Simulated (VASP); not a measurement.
# Rb2Te (Fm-3m): band edges, masses and strain, part 2 of 9

Wanted: where the band edges of Rb2Te lie, how heavy the carriers are and how strain moves the gap. The start is a computed cell from the Materials Project.

VASP 6.6.1, plane waves and PAW; the level of theory is named at each step.

So far, least gap on mesh and path (eV): step 3 (bands on a dense mesh) 1.66.

**4. Effective masses**

Level of this step: LDA; plane waves and PAW (Rb_sv, Te) (VASP).

Masses follow from the curvature at each edge; two step lengths test the parabola and the numerical noise.

INCAR reads:

```
SYSTEM = Rb2Te
PREC = Accurate
ENCUT = 400
EDIFF = 1E-08
NELM = 100
ISMEAR = 0
SIGMA = 0.02
LREAL = .FALSE.
ALGO = Normal
GGA = CA
NBANDS = 18
LORBIT = 11
LWAVE = .FALSE.
LCHARG = .FALSE.
KPAR = 4
```

POSCAR reads:

```
Rb2Te
1.0
    0.0000000000      4.2811040000      4.2811040000
    4.2811040000      0.0000000000      4.2811040000
    4.2811040000      4.2811040000      0.0000000000
Rb Te
2 1
Direct
    0.2500000000      0.2500000000      0.2500000000
    0.7500000000      0.7500000000      0.7500000000
    0.0000000000      0.0000000000      0.0000000000
```

KPOINTS reads:

```
Automatic mesh
0
Gamma
6 6 6
0 0 0
```

KPOINTS_OPT reads:

```
points round the band edges
26
Reciprocal
  0.5000000000   0.5000000000   0.0000000000 1
  0.0000000000   0.0000000000   0.0000000000 1
  0.5000000000   0.4945491291  -0.0054508709 1
  0.5000000000   0.5054508709   0.0054508709 1
  0.4945491291   0.5000000000  -0.0054508709 1
  0.5054508709   0.5000000000   0.0054508709 1
  0.4945491291   0.4945491291   0.0000000000 1
  0.5054508709   0.5054508709   0.0000000000 1
  0.5000000000   0.4795592341  -0.0204407659 1
  0.5000000000   0.5204407659   0.0204407659 1
  0.4795592341   0.5000000000  -0.0204407659 1
  0.5204407659   0.5000000000   0.0204407659 1
  0.4795592341   0.4795592341   0.0000000000 1
  0.5204407659   0.5204407659   0.0000000000 1
 -0.0000000000  -0.0054508709  -0.0054508709 1
  0.0000000000   0.0054508709   0.0054508709 1
 -0.0054508709   0.0000000000  -0.0054508709 1
  0.0054508709   0.0000000000   0.0054508709 1
 -0.0054508709  -0.0054508709   0.0000000000 1
  0.0054508709   0.0054508709   0.0000000000 1
 -0.0000000000  -0.0204407659  -0.0204407659 1
  0.0000000000   0.0204407659   0.0204407659 1
 -0.0204407659   0.0000000000  -0.0204407659 1
  0.0204407659   0.0000000000   0.0204407659 1
 -0.0204407659  -0.0204407659   0.0000000000 1
  0.0204407659   0.0204407659   0.0000000000 1
```

PAW data sets: Rb_sv and Te (LDA family, release 64).

On the command line:

```console
$ mpirun -np 4 vasp_std
```

Output:

```text
[... set-up lines as in an earlier step ...]
 entering main loop
       N       E                     dE             d eps       ncg     rms          rms(c)
[... 13 cycles as in an earlier step ...]
DAV:  14    -0.891562808634E+01    0.18334E-05   -0.91731E-06   814   0.114E-02    0.698E-03
DAV:  15    -0.891562831748E+01   -0.23115E-06   -0.62250E-07   670   0.380E-03    0.182E-03
DAV:  16    -0.891562829977E+01    0.17716E-07   -0.13535E-07   770   0.127E-03    0.746E-04
DAV:  17    -0.891562830086E+01   -0.10878E-08   -0.97269E-09   554   0.420E-04
   1 F= -.89156283E+01 E0= -.89156283E+01  d E =-.171873E-28
 Start KPOINTS_OPT (optional k-point list driver)
k-point batch [1-16\26]
       N       E                     dE             ncg
DAV:   1    -0.210466623446E+04   -0.90654E+04      576
DAV:   2    -0.392045500349E+04   -0.18158E+04      630
DAV:   3    -0.410347969942E+04   -0.18302E+03      934
DAV:   4    -0.411214406570E+04   -0.86644E+01      896
DAV:   5    -0.411232920867E+04   -0.18514E+00      916
DAV:   6    -0.411233395544E+04   -0.47468E-02      876
DAV:   7    -0.411233400355E+04   -0.48105E-04      938
DAV:   8    -0.411233400447E+04   -0.92109E-06      944
DAV:   9    -0.411233400448E+04   -0.13208E-07      750
DAV:  10    -0.411233400448E+04   -0.10095E-08      752
k-point batch [17-26\26]
       N       E                     dE             ncg
DAV:   1     0.755118207404E+03   -0.17035E+04      360
DAV:   2    -0.405075668395E+03   -0.11602E+04      394
DAV:   3    -0.513973866077E+03   -0.10890E+03      540
DAV:   4    -0.523407486393E+03   -0.94336E+01      502
DAV:   5    -0.523536268379E+03   -0.12878E+00      568
DAV:   6    -0.523537334699E+03   -0.10663E-02      562
DAV:   7    -0.523537356105E+03   -0.21407E-04      600
DAV:   8    -0.523537356626E+03   -0.52096E-06      584
DAV:   9    -0.523537356647E+03   -0.20981E-07      576
DAV:  10    -0.523537356647E+03   -0.93905E-10      448
```

The job ended after 9.6 s (4 MPI ranks of Intel Xeon 6975P-C (Granite Rapids), shared host; peak memory 0.85 GiB).

Parts of OUTCAR (step 4):

```text
The static configuration has the point symmetry O_h .

 Found     16 irreducible k-points:

   NELECT =      24.0000    total number of electrons

 E-fermi :  -0.1633

 k-point     1 :       0.0000    0.0000    0.0000
  band No.  band energies     occupation
    ...
      8     -10.6968      2.00000
      9      -8.9125      2.00000
     10      -0.5215      2.00000
     11      -0.5215      2.00000
     12      -0.5215      2.00000
     13       1.3459      0.00000
     14       3.9223      0.00000
     15       3.9223      0.00000
     16       5.8862      0.00000
     17       5.8862      0.00000
    ...

 k-point     2 :       0.1667    0.0000    0.0000
  band No.  band energies     occupation
    ...
      8     -10.7107      2.00000
      9      -8.8589      2.00000
     10      -0.7020      2.00000
     11      -0.4904      2.00000
     12      -0.4904      2.00000
     13       1.8561      0.00000
     14       3.9626      0.00000
     15       3.9626      0.00000
     16       5.2847      0.00000
     17       5.6463      0.00000
    ...

  Total       -1.2086609     -1.2086609     -1.2086609      0.0000000      0.0000000      0.0000000
  in kB      -12.3400729    -12.3400729    -12.3400729      0.0000000      0.0000000      0.0000000
  external PRESSURE =     -12.3400729 kB  Pullay stress =       0.0000000 kB

 POSITION                                       TOTAL-FORCE (eV/Angst)
 -----------------------------------------------------------------------------------
      2.14055      2.14055      2.14055         0.000000     -0.000000      0.000000
      6.42166      6.42166      6.42166        -0.000000      0.000000     -0.000000
      0.00000      0.00000      0.00000        -0.000000      0.000000     -0.000000
 -----------------------------------------------------------------------------------
    total drift:                                0.000000     -0.000000      0.000000

  FREE ENERGIE OF THE ION-ELECTRON SYSTEM (eV)
  ---------------------------------------------------
  free  energy   TOTEN  =        -8.9156283009 eV

  energy  without entropy=       -8.9156283009  energy(sigma->0) =       -8.91562830

[... 9 parts as in an earlier step ...]

[... 5 further parts left out ...]
```

Numbers from this step:

| Item | Value |
| --- | --- |
| SCF cycles | 17 |
| bands | 18 |
| irreducible k-points | 16 |
| Fermi energy | -0.1633 eV |

Central differences; holes have negative curvature. Effective masses along the Cartesian axes:

| edge | band from the gap | direction | step (Å⁻¹) | mass (electron masses) |
| --- | --- | --- | --- | --- |
| VBM | -1 | x | 0.008 | -20.88 |
| VBM | -2 | x | 0.008 | -0.9126 |
| VBM | -1 | y | 0.008 | -20.88 |
| VBM | -2 | y | 0.008 | -0.9126 |
| VBM | -1 | z | 0.008 | -4.306 |
| VBM | -2 | z | 0.008 | -4.306 |
| VBM | -1 | x | 0.03 | -21 |
| VBM | -2 | x | 0.03 | -0.9144 |
| VBM | -1 | y | 0.03 | -21 |
| VBM | -2 | y | 0.03 | -0.9144 |
| VBM | -1 | z | 0.03 | -4.308 |
| VBM | -2 | z | 0.03 | -4.308 |
| CBM | 1 | x | 0.008 | 0.2797 |
| CBM | 1 | y | 0.008 | 0.2797 |
| CBM | 1 | z | 0.008 | 0.2797 |
| CBM | 1 | x | 0.03 | 0.2809 |
| CBM | 1 | y | 0.03 | 0.2809 |
| CBM | 1 | z | 0.03 | 0.2809 |

The run ends at a pressure of -1.23 GPa.

**5. Bands with spin-orbit coupling**

This step: LDA, spin-orbit coupling; plane waves and PAW (Rb_sv, Te) (VASP 6.6.1).

Spin-orbit coupling can split and shift the band edges, more so for heavy elements, so the bands are solved again with spinors.

INCAR reads:

```
SYSTEM = Rb2Te
PREC = Accurate
ENCUT = 400
EDIFF = 1E-06
NELM = 100
ISMEAR = 0
SIGMA = 0.02
LREAL = .FALSE.
ALGO = Normal
GGA = CA
LNONCOLLINEAR = .TRUE.
MAGMOM = 0 0 0 0 0 0 0 0 0
NBANDS = 36
GGA_COMPAT = .FALSE.
LASPH = .TRUE.
LSORBIT = .TRUE.
LORBIT = 11
LWAVE = .FALSE.
LCHARG = .FALSE.
KPAR = 4
ISIF = 2
```

POSCAR is that of step 4.

KPOINTS is that of step 4.

KPOINTS_OPT reads:

```
Line mode
16
Line-mode
Reciprocal
  0.00000000   0.00000000   0.00000000 GAMMA
  0.50000000   0.00000000   0.50000000 X

  0.50000000   0.00000000   0.50000000 X
  0.50000000   0.25000000   0.75000000 W

  0.50000000   0.25000000   0.75000000 W
  0.37500000   0.37500000   0.75000000 K

  0.37500000   0.37500000   0.75000000 K
  0.00000000   0.00000000   0.00000000 GAMMA

  0.00000000   0.00000000   0.00000000 GAMMA
  0.50000000   0.50000000   0.50000000 L

  0.50000000   0.50000000   0.50000000 L
  0.62500000   0.25000000   0.62500000 U

  0.62500000   0.25000000   0.62500000 U
  0.50000000   0.25000000   0.75000000 W

  0.50000000   0.25000000   0.75000000 W
  0.50000000   0.50000000   0.50000000 L

  0.50000000   0.50000000   0.50000000 L
  0.37500000   0.37500000   0.75000000 K

  0.62500000   0.25000000   0.62500000 U
  0.50000000   0.00000000   0.50000000 X
```

On the command line:

```console
$ mpirun -np 4 vasp_ncl
```

Output:

```text
[... set-up lines as in an earlier step ...]
 entering main loop
       N       E                     dE             d eps       ncg     rms          rms(c)
DAV:   1     0.136263002357E+03    0.13626E+03   -0.80933E+03  1152   0.870E+02
DAV:   2     0.408355763990E+01   -0.13218E+03   -0.12608E+03  1388   0.204E+02
DAV:   3    -0.946830986959E+01   -0.13552E+02   -0.13502E+02  1708   0.610E+01
DAV:   4    -0.990940135918E+01   -0.44109E+00   -0.44015E+00  1676   0.116E+01
DAV:   5    -0.992563482533E+01   -0.16233E-01   -0.16232E-01  1604   0.179E+00    0.521E+00
DAV:   6    -0.919440196117E+01    0.73123E+00   -0.92054E-01  1344   0.450E+00    0.356E+00
DAV:   7    -0.907145180071E+01    0.12295E+00   -0.61759E-01  1396   0.283E+00    0.260E+00
DAV:   8    -0.907503221133E+01   -0.35804E-02   -0.10119E-01  1548   0.109E+00    0.116E+00
DAV:   9    -0.907398283780E+01    0.10494E-02   -0.29390E-02  1296   0.712E-01    0.278E-01
DAV:  10    -0.907306734566E+01    0.91549E-03   -0.52760E-03  1412   0.290E-01    0.207E-01
DAV:  11    -0.907354023517E+01   -0.47289E-03   -0.46788E-04  1360   0.761E-02    0.112E-01
DAV:  12    -0.907404449991E+01   -0.50426E-03   -0.27478E-04  1228   0.599E-02    0.354E-02
DAV:  13    -0.907406600678E+01   -0.21507E-04   -0.29097E-05  1432   0.150E-02    0.277E-02
DAV:  14    -0.907407956303E+01   -0.13556E-04   -0.13424E-05  1244   0.168E-02    0.793E-03
DAV:  15    -0.907408028382E+01   -0.72079E-06   -0.36183E-06  1088   0.715E-03
   1 F= -.90740803E+01 E0= -.90740803E+01  d E =-.112103E-18  mag=    -0.0000    -0.0000    -0.0000
 Start KPOINTS_OPT (optional k-point list driver)
k-point batch [1-16\160]
       N       E                     dE             ncg
DAV:   1    -0.185146779248E+04   -0.52107E+04     1152
DAV:   2    -0.391520813282E+04   -0.20637E+04     1420
DAV:   3    -0.410744494371E+04   -0.19224E+03     1588
DAV:   4    -0.411579864588E+04   -0.83537E+01     1776
DAV:   5    -0.411602026448E+04   -0.22162E+00     1552
DAV:   6    -0.411602597682E+04   -0.57123E-02     1772
DAV:   7    -0.411602608426E+04   -0.10744E-03     1608
DAV:   8    -0.411602608826E+04   -0.40012E-05     1484
DAV:   9    -0.411602608834E+04   -0.86285E-07     1072
[...]
k-point batch [145-160\160]
       N       E                     dE             ncg
DAV:   1    -0.187495176659E+04   -0.97607E+04     1152
DAV:   2    -0.389637468754E+04   -0.20214E+04     1384
DAV:   3    -0.410823636583E+04   -0.21186E+03     1656
DAV:   4    -0.411648518976E+04   -0.82488E+01     1752
DAV:   5    -0.411676377685E+04   -0.27859E+00     1584
DAV:   6    -0.411676789753E+04   -0.41207E-02     1760
DAV:   7    -0.411676798495E+04   -0.87414E-04     1640
DAV:   8    -0.411676798718E+04   -0.22324E-05     1432
DAV:   9    -0.411676798728E+04   -0.10263E-06     1048
```

Wall time 2.3 min (4 MPI ranks); peak memory 1.9 GiB; 9.3 min of CPU time.

Parts of OUTCAR (step 5):

```text
   k-points           NKPTS =     16   k-points in BZ     NKDIM =     16   number of bands    NBANDS=     36

   NELECT =      24.0000    total number of electrons

 E-fermi :  -0.0141

 k-point     1 :       0.0000    0.0000    0.0000
  band No.  band energies     occupation
    ...
     20      -0.9488      1.00000
     21      -0.3304      1.00000
     22      -0.3304      1.00000
     23      -0.3304      1.00000
     24      -0.3304      1.00000
     25       1.3435      0.00000
     26       1.3435      0.00000
     27       3.9197      0.00000
     28       3.9197      0.00000
     29       3.9197      0.00000
    ...

  Total       -1.1989536     -1.1989536     -1.1989536      0.0000000      0.0000000      0.0000000
  in kB      -12.2409642    -12.2409642    -12.2409642      0.0000000      0.0000000      0.0000000
  external PRESSURE =     -12.2409642 kB  Pullay stress =       0.0000000 kB

 POSITION                                       TOTAL-FORCE (eV/Angst)
 -----------------------------------------------------------------------------------
      2.14055      2.14055      2.14055        -0.000000      0.000000      0.000000
      6.42166      6.42166      6.42166         0.000000     -0.000000     -0.000000
      0.00000      0.00000      0.00000        -0.000000      0.000000     -0.000000
 -----------------------------------------------------------------------------------
    total drift:                                0.000000      0.000000      0.000000

  FREE ENERGIE OF THE ION-ELECTRON SYSTEM (eV)
  ---------------------------------------------------
  free  energy   TOTEN  =        -9.0740802838 eV

  energy  without entropy=       -9.0740802838  energy(sigma->0) =       -9.07408028

 Spin-Orbit-Coupling matrix elements
 Ion:    1  E_soc:     -0.0581851
 Ion:    2  E_soc:     -0.0581851
 Ion:    3  E_soc:     -0.2028683

 magnetization (x)
# of ion       s       p       d       tot
------------------------------------------
    1       -0.000   0.000   0.000  -0.000
    2       -0.000  -0.000   0.000  -0.000
    3        0.000  -0.000  -0.000   0.000
--------------------------------------------------
tot         -0.000  -0.000  -0.000  -0.000

 magnetization (y)
# of ion       s       p       d       tot
------------------------------------------
    1        0.000   0.000   0.000   0.000
    2        0.000   0.000   0.000   0.000
    3        0.000  -0.000  -0.000   0.000
--------------------------------------------------
tot          0.000   0.000  -0.000   0.000

 magnetization (z)
# of ion       s       p       d       tot
------------------------------------------
    1       -0.000   0.000   0.000  -0.000
    2       -0.000   0.000   0.000  -0.000
    3        0.000   0.000   0.000   0.000
--------------------------------------------------
tot         -0.000   0.000   0.000  -0.000

[... 7 parts as in an earlier step ...]

[... 9 further parts left out ...]
```

Numbers from this step:

- SCF cycles: 15
- bands: 36
- free energy (TOTEN): -9.074 eV
- Fermi energy: -0.0141 eV
- pressure: -1.224 GPa
- least gap on mesh and path: 1.475 eV
- least direct gap on mesh and path: 1.673 eV
- valence top at k: 0.5, 0, 0.5

The spin moment in the PAW sphere vanishes on all atoms.

On-site spin-orbit energy by atom:

| atom | on-site spin-orbit energy (eV) |
| --- | --- |
| Rb1 | -0.058 |
| Rb2 | -0.058 |
| Te3 | -0.203 |

Electronic bands along the path, in eV, zero at the valence-band top; v1 is the highest filled band, c1 the lowest empty one:

| point | v4 | v3 | v2 | v1 | c1 | c2 | c3 | c4 |
| --- | --- | --- | --- | --- | --- | --- | --- | --- |
| Γ | -0.20 | -0.20 | -0.20 | -0.20 | 1.48 | 1.48 | 4.05 | 4.05 |
| 0.53 of the way | -0.36 | -0.36 | -0.09 | -0.09 | 2.83 | 2.83 | 3.64 | 3.64 |
| X | -0.31 | -0.31 | 0.00 | 0.00 | 2.65 | 2.65 | 3.58 | 3.58 |
| 0.47 of the way | -0.35 | -0.35 | -0.05 | -0.05 | 2.72 | 2.72 | 3.73 | 3.73 |
| W | -0.44 | -0.44 | -0.11 | -0.11 | 2.82 | 2.82 | 4.15 | 4.15 |
| 0.53 of the way | -0.41 | -0.41 | -0.10 | -0.10 | 2.83 | 2.83 | 3.92 | 3.92 |
| K | -0.39 | -0.39 | -0.09 | -0.09 | 2.83 | 2.83 | 3.83 | 3.83 |
| 0.53 of the way | -0.37 | -0.37 | -0.14 | -0.14 | 2.68 | 2.68 | 4.02 | 4.02 |
| Γ | -0.20 | -0.20 | -0.20 | -0.20 | 1.48 | 1.48 | 4.05 | 4.05 |
| 0.47 of the way | -0.36 | -0.36 | -0.14 | -0.14 | 2.35 | 2.35 | 4.13 | 4.13 |
| L | -0.37 | -0.37 | -0.06 | -0.06 | 3.37 | 3.37 | 3.76 | 3.76 |
| 0.47 of the way | -0.39 | -0.39 | -0.11 | -0.11 | 3.27 | 3.27 | 3.69 | 3.69 |
| U | -0.39 | -0.39 | -0.09 | -0.09 | 2.83 | 2.83 | 3.83 | 3.83 |
| 0.47 of the way | -0.41 | -0.41 | -0.10 | -0.10 | 2.83 | 2.83 | 3.92 | 3.92 |
| W | -0.44 | -0.44 | -0.11 | -0.11 | 2.82 | 2.82 | 4.15 | 4.15 |
| 0.47 of the way | -0.41 | -0.41 | -0.12 | -0.12 | 3.11 | 3.11 | 3.88 | 3.88 |
| L | -0.37 | -0.37 | -0.06 | -0.06 | 3.37 | 3.37 | 3.76 | 3.76 |
| 0.47 of the way | -0.39 | -0.39 | -0.11 | -0.11 | 3.27 | 3.27 | 3.69 | 3.69 |
| K | -0.39 | -0.39 | -0.09 | -0.09 | 2.83 | 2.83 | 3.83 | 3.83 |
| jump to U | -0.39 | -0.39 | -0.09 | -0.09 | 2.83 | 2.83 | 3.83 | 3.83 |
| 0.47 of the way | -0.33 | -0.33 | -0.04 | -0.04 | 2.70 | 2.70 | 3.67 | 3.67 |
| X | -0.31 | -0.31 | 0.00 | 0.00 | 2.65 | 2.65 | 3.58 | 3.58 |

Of the projections kept (Rb, Te), the largest for each band there; the rest of the weight can lie on other orbitals:

| point | v4 | v3 | v2 | v1 | c1 | c2 | c3 | c4 |
| --- | --- | --- | --- | --- | --- | --- | --- | --- |
| Γ | Te 0.92 | Te 0.92 | Te 0.92 | Te 0.92 | Te 0.52 | Te 0.52 | Rb 0.90 | Rb 0.90 |
| X | Te 0.90 | Te 0.90 | Te 0.90 | Te 0.90 | Rb 0.90 | Rb 0.90 | Rb 0.88 | Rb 0.88 |
| W | Te 0.89 | Te 0.89 | Te 0.90 | Te 0.90 | Rb 0.82 | Rb 0.82 | Rb 0.63 | Rb 0.63 |
| K | Te 0.89 | Te 0.89 | Te 0.90 | Te 0.90 | Rb 0.80 | Rb 0.80 | Rb 0.71 | Rb 0.71 |
| Γ | Te 0.92 | Te 0.92 | Te 0.92 | Te 0.92 | Te 0.52 | Te 0.52 | Rb 0.90 | Rb 0.90 |
| L | Te 0.91 | Te 0.91 | Te 0.91 | Te 0.91 | Rb 0.67 | Rb 0.67 | Te 0.62 | Te 0.62 |

(Continued in part 3 of 9.)

[Lines on the potential files, build, host, timing and source positions are cut from VASP's logs without a mark.]

[Logs are printed without paths, hosts, clocks, repeated set-up lines and the standing remarks that a program may print on its own settings, such as how far it seeks lower states.]

[Hosts, paths, dates, database ids (printed as entryN), source tags and the programs' standing remarks are cut or masked in the printed files.]

[In band tables of VASP the shares of atoms and orbitals are scaled to a sum of 1 inside the atoms' spheres.]

[Gaps and slopes under strain along one axis are those of the sampled path and mesh points; where strain splits equal valleys, another of them can be the edge.]
